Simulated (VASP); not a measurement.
# SnAs (Fm-3m) in VASP: a series of runs, part 2 of 2

VASP 6.6.1.

## (3) Single point, PBEsol (21.20 Å³/atom)

This run uses another cell than the first one, of 21.20 Å³/atom.

Contents of INCAR:

```
SYSTEM = SnAs
ALGO = Normal ; EDIFF = 1E-6
ENCUT = 500 ; GGA = PS
GGA_COMPAT = .FALSE. ; ISIF = 2
ISMEAR = 0 ; LASPH = .TRUE.
LCHARG = .FALSE. ; LREAL = .FALSE.
LWAVE = .FALSE. ; NBANDS = 16
NELM = 120 ; PREC = Accurate
SIGMA = 0.1
```

Contents of KPOINTS:

```
k-points
0
G
  12 12 12
  0 0 0
```

Contents of POSCAR:

```
SnAs
1.0
    0.0000000000      2.7678676538      2.7678676538
    2.7678676538      0.0000000000      2.7678676538
    2.7678676538      2.7678676538      0.0000000000
Sn As
1 1
Direct
    0.0000000000      0.0000000000      0.0000000000
    0.5000000000      0.5000000000      0.5000000000
```

Potentials or basis: VASP PAW PBE potentials, release 64 (Sn_d, As).

On the command line:

```
$ cat potpaw_PBE.64/Sn_d/POTCAR potpaw_PBE.64/As/POTCAR > POTCAR
$ mpirun -np 1 vasp_std > vasp.out
```

Run time: 44 s. Hardware: 1 thread of Intel Xeon 8481C, shared host; peak memory 0.2 GiB.

It converged, with:

```
Free energy            : -9.4438 eV
Pressure               : 8.8 GPa
Band gap on the k mesh : zero (an odd number of electrons rules out a gap without spin polarisation)
```

Levels at points of the mesh, in eV from the Fermi level:
| k point | band 7 | band 8 | band 9 | band 10 | band 11 | band 12 |
| --- | --- | --- | --- | --- | --- | --- |
| (0.00, 0.00, 0.00) | -2.03 | -1.34 | -1.34 | -1.34 | 5.81 | 5.81 |
| (0.50, 0.00, 0.00) | -9.20 | -0.81 | -0.81 | 0.81 | 1.21 | 1.21 |
| (0.50, 0.50, 0.00) | -6.67 | -5.59 | -3.84 | -3.84 | 2.28 | 8.20 |

Caveat: the cell stands under pressure; the PAW data sets were made with another functional, which shifts forces and pressure a little; spin-orbit coupling is left out, which moves the levels of the heavy elements; an odd number of electrons without spin polarisation forces a metal; a magnetic or distorted state may lie lower.

## (4) Single point, PBEsol (21.90 Å³/atom)

This run uses another cell than the first one, of 21.90 Å³/atom.

Contents of INCAR:

```
PREC = Accurate
ENCUT = 500
EDIFF = 1E-6
ISMEAR = 0
SIGMA = 0.1
LREAL = F
LASPH = T
NELM = 120
ALGO = Normal
ISIF = 2
LWAVE = F
LCHARG = F
GGA = PS
NBANDS = 16
GGA_COMPAT = F
```

Contents of KPOINTS:

```
regular mesh
0
Gamma
  12 12 12
```

Contents of POSCAR:

```
SnAs
1.0
    0.0000000000      2.7979555290      2.7979555290
    2.7979555290      0.0000000000      2.7979555290
    2.7979555290      2.7979555290      0.0000000000
Sn As
1 1
Direct
    0.0000000000      0.0000000000      0.0000000000
    0.5000000000      0.5000000000      0.5000000000
```

On the command line:

```
$ cat potpaw_PBE.64/Sn_d/POTCAR potpaw_PBE.64/As/POTCAR > POTCAR
$ mpirun -np 1 vasp_std > vasp.out
```

It took 46 s on 1 thread of Intel Xeon 8481C, shared host; peak memory 0.2 GiB.

The run converged. Its results:

- Free energy: -9.5057 eV
- Pressure: 5.4 GPa
- Band gap on the k mesh: zero (an odd number of electrons rules out a gap without spin polarisation)

Levels at points of the mesh, in eV from the Fermi level:
| k point | band 5 | band 6 | band 7 | band 8 | band 9 | band 10 | band 11 | band 12 | band 13 | band 14 |
| --- | --- | --- | --- | --- | --- | --- | --- | --- | --- | --- |
| (0.00, 0.00, 0.00) | -21.58 | -13.83 | -2.26 | -1.27 | -1.27 | -1.27 | 5.69 | 5.69 | 5.69 | 5.90 |
| (0.50, 0.00, 0.00) | -21.55 | -11.51 | -8.98 | -0.76 | -0.76 | 0.81 | 1.24 | 1.24 | 2.63 | 10.07 |
| (0.50, 0.50, 0.00) | -21.54 | -10.84 | -6.40 | -5.59 | -3.67 | -3.67 | 2.40 | 7.97 | 7.97 | 9.59 |

Caveat: the cell stands under pressure; the PAW data sets were made with another functional, which shifts forces and pressure a little; spin-orbit coupling is left out, which moves the levels of the heavy elements; an odd number of electrons without spin polarisation forces a metal; a magnetic or distorted state may lie lower.

## (5) Single point, PBEsol (24.00 Å³/atom)

This run uses another cell than the first one, of 24.00 Å³/atom.

Contents of INCAR:

```
SYSTEM = SnAs
PREC = Accurate ; ENCUT = 500
EDIFF = 1E-6 ; ISMEAR = 0
SIGMA = 0.1 ; LREAL = .FALSE.
LASPH = .TRUE. ; NELM = 120
ALGO = Normal ; ISIF = 2
LWAVE = .FALSE. ; LCHARG = .FALSE.
GGA = PS ; NBANDS = 16
GGA_COMPAT = .FALSE.
```

Contents of KPOINTS:

```
Automatic mesh
0
G
  12 12 12
  0 0 0
```

Contents of POSCAR:

```
SnAs
1.0
    0.0000000000      2.8845446414      2.8845446414
    2.8845446414      0.0000000000      2.8845446414
    2.8845446414      2.8845446414      0.0000000000
Sn As
1 1
Direct
    0.0000000000      0.0000000000      0.0000000000
    0.5000000000      0.5000000000      0.5000000000
```

Potentials or basis: VASP PAW PBE potentials, release 64 (Sn_d, As).

On the command line:

```
$ cat potpaw_PBE.64/Sn_d/POTCAR potpaw_PBE.64/As/POTCAR > POTCAR
$ mpirun -np 1 vasp_std > vasp.out
```

OUTCAR:

```text
SYSTEM = SnAs
   PREC = Accurate
   ENCUT = 500
   EDIFF = 1E-6
   ISMEAR = 0
   LREAL = .FALSE.
   LASPH = .TRUE.
   NELM = 120
   ISIF = 2
   GGA = PS

 ion  position               nearest neighbor table
   1  0.000  0.000  0.000-   2 2.88   2 2.88   2 2.88   2 2.88   2 2.88   2 2.88
   2  0.500  0.500  0.500-   1 2.88   1 2.88   1 2.88   1 2.88   1 2.88   1 2.88

  LATTYP: Found a face centered cubic cell.
 ALAT       =     5.7690892828

  Lattice vectors:

 A1 = (   0.0000000000,   2.8845446414,   2.8845446414)
 A2 = (   2.8845446414,   0.0000000000,   2.8845446414)
[... 643 lines left out ...]

  FORCE on cell =-STRESS in cart. coord.  units (eV):
  Direction    XX          YY          ZZ          XY          YZ          ZX
  --------------------------------------------------------------------------------------
  -------------------------------------------------------------------------------------
  Total       -0.5877499     -0.5877499     -0.5877499      0.0000000      0.0000000      0.0000000
  in kB      -19.6173963    -19.6173963    -19.6173963      0.0000000      0.0000000      0.0000000
  external PRESSURE =     -19.6173963 kB  Pullay stress =       0.0000000 kB

 VOLUME and BASIS-vectors are now :
 -----------------------------------------------------------------------------
  energy-cutoff  :      500.00
  volume of cell :       48.00
      direct lattice vectors                 reciprocal lattice vectors
     0.000000000  2.884544641  2.884544641    -0.173337584  0.173337584  0.173337584
     2.884544641  0.000000000  2.884544641     0.173337584 -0.173337584  0.173337584
     2.884544641  2.884544641  0.000000000     0.173337584  0.173337584 -0.173337584

 POSITION                                       TOTAL-FORCE (eV/Angst)
 -----------------------------------------------------------------------------------
      0.00000      0.00000      0.00000        -0.000000     -0.000000     -0.000000
      2.88454      2.88454      2.88454         0.000000      0.000000      0.000000
 -----------------------------------------------------------------------------------
    total drift:                               -0.000000      0.000000      0.000000

  FREE ENERGIE OF THE ION-ELECTRON SYSTEM (eV)
  ---------------------------------------------------
  free  energy   TOTEN  =        -9.5435599363 eV

  energy  without entropy=       -9.5414189935  energy(sigma->0) =       -9.54248946
```

stdout:

```text
POSCAR found type information on POSCAR SnAs
 POSCAR found :  2 types and       2 ions
 scaLAPACK will be used
 -----------------------------------------------------------------------------
|                                                                             |
|                                                                             |
|     You enforced a specific xc type in the INCAR file but a different       |
|     I HOPE YOU KNOW WHAT YOU ARE DOING!                                     |
|                                                                             |
 -----------------------------------------------------------------------------

 LDA part: xc-table for (Slater+PW92), standard interpolation
 POSCAR, INCAR and KPOINTS ok, starting setup
 FFT: planning ... GRIDC
 FFT: planning ... GRID_SOFT
 FFT: planning ... GRID
 WAVECAR not read
 entering main loop
```

It used 47 s of CPU time on 1 thread of Intel Xeon 8481C, with other jobs on the host.

What came out:

| Item | Value |
| --- | --- |
| Free energy | -9.5436 eV |
| Pressure | -2.0 GPa |
| Band gap on the k mesh | zero (an odd number of electrons rules out a gap without spin polarisation) |

Levels at points of the mesh, in eV from the Fermi level:
| k point | band 6 | band 7 | band 8 | band 9 | band 10 | band 11 | band 12 | band 13 | band 14 | band 15 |
| --- | --- | --- | --- | --- | --- | --- | --- | --- | --- | --- |
| (0.00, 0.00, 0.00) | -13.02 | -2.85 | -1.06 | -1.06 | -1.06 | 5.35 | 5.35 | 5.35 | 5.99 | 5.99 |
| (0.50, 0.00, 0.00) | -11.00 | -8.39 | -0.60 | -0.60 | 0.80 | 1.35 | 1.35 | 2.24 | 9.64 | 10.88 |
| (0.50, 0.50, 0.00) | -10.48 | -5.69 | -5.58 | -3.22 | -3.22 | 2.73 | 7.33 | 7.33 | 8.81 | 11.53 |

Caveat: the PAW data sets were made with another functional, which shifts forces and pressure a little; spin-orbit coupling is left out, which moves the levels of the heavy elements; an odd number of electrons without spin polarisation forces a metal; a magnetic or distorted state may lie lower.

## (6) Single point, PBEsol (24.70 Å³/atom)

This run uses another cell than the first one, of 24.70 Å³/atom.

Contents of INCAR:

```
SYSTEM = SnAs
PREC = Accurate ; ENCUT = 500
EDIFF = 1E-6 ; ISMEAR = 0
SIGMA = 0.1 ; LREAL = .FALSE.
LASPH = .TRUE. ; NELM = 120
ALGO = Normal ; ISIF = 2
LWAVE = .FALSE. ; LCHARG = .TRUE.
GGA = PS ; LELF = .TRUE.
LVHAR = .TRUE. ; NBANDS = 16
GGA_COMPAT = .FALSE.
```

KPOINTS is that of step 5.

Contents of POSCAR:

```
SnAs
1.0
    0.0000000000      2.9122823492      2.9122823492
    2.9122823492      0.0000000000      2.9122823492
    2.9122823492      2.9122823492      0.0000000000
Sn As
1 1
Direct
    0.0000000000      0.0000000000      0.0000000000
    0.5000000000      0.5000000000      0.5000000000
```

Potentials or basis: VASP PAW PBE potentials, release 64 (Sn_d, As).

On the command line:

```
$ cat potpaw_PBE.64/Sn_d/POTCAR potpaw_PBE.64/As/POTCAR > POTCAR
$ mpirun -np 1 vasp_std > vasp.out
```

Run time: 78 s. Hardware: 1 thread of Intel Xeon 8481C, shared host; peak memory 0.21 GiB.

It converged, with:

| Quantity | Value |
| --- | --- |
| Free energy | -9.5193 eV |
| Pressure | -3.7 GPa |
| Band gap on the k mesh | zero (an odd number of electrons rules out a gap without spin polarisation) |

Levels at points of the mesh, in eV from the Fermi level:
```tsv
k point	band 8	band 9	band 10	band 11	band 12	band 13
(0.00, 0.00, 0.00)	-1.00	-1.00	-1.00	5.25	5.25	5.25
(0.50, 0.00, 0.00)	-0.54	-0.54	0.81	1.38	1.38	2.14
(0.50, 0.50, 0.00)	-5.47	-3.08	-3.08	2.84	7.15	7.15
```

Caveat: the cell stands under tension; the PAW data sets were made with another functional, which shifts forces and pressure a little; spin-orbit coupling is left out, which moves the levels of the heavy elements; an odd number of electrons without spin polarisation forces a metal; a magnetic or distorted state may lie lower.

## (7) The runs side by side

| task | cell | gap on the mesh (eV) | pressure (GPa) |
| --- | --- | --- | --- |
| relaxation of cell and atoms | relaxed from a = 4.055 Å, angles 60.0°, 2 atoms | none | 0.0 |
| single point | a = 3.914 Å, angles 60.0°, 2 atoms | none | 8.8 |
| single point | a = 3.957 Å, angles 60.0°, 2 atoms | none | 5.4 |
| single point | a = 4.079 Å, angles 60.0°, 2 atoms | none | -2.0 |
| single point | a = 4.119 Å, angles 60.0°, 2 atoms | none | -3.7 |

Alike in all rows: level PBEsol; potentials or basis VASP PAW PBE potentials, release 64 (Sn_d, As); no spin polarisation; k mesh 12 × 12 × 12; cutoff (eV) 500; smearing gaussian 0.1 eV.

Caveats: the PAW data sets were made with another functional, which shifts forces and pressure a little; spin-orbit coupling is left out, which moves the levels of the heavy elements; an odd number of electrons without spin polarisation forces a metal; a magnetic or distorted state may lie lower; the cell stands under pressure (at least some runs); the cell stands under tension (at least some runs).

Absolute energies hang on the potentials; compare differences alone.
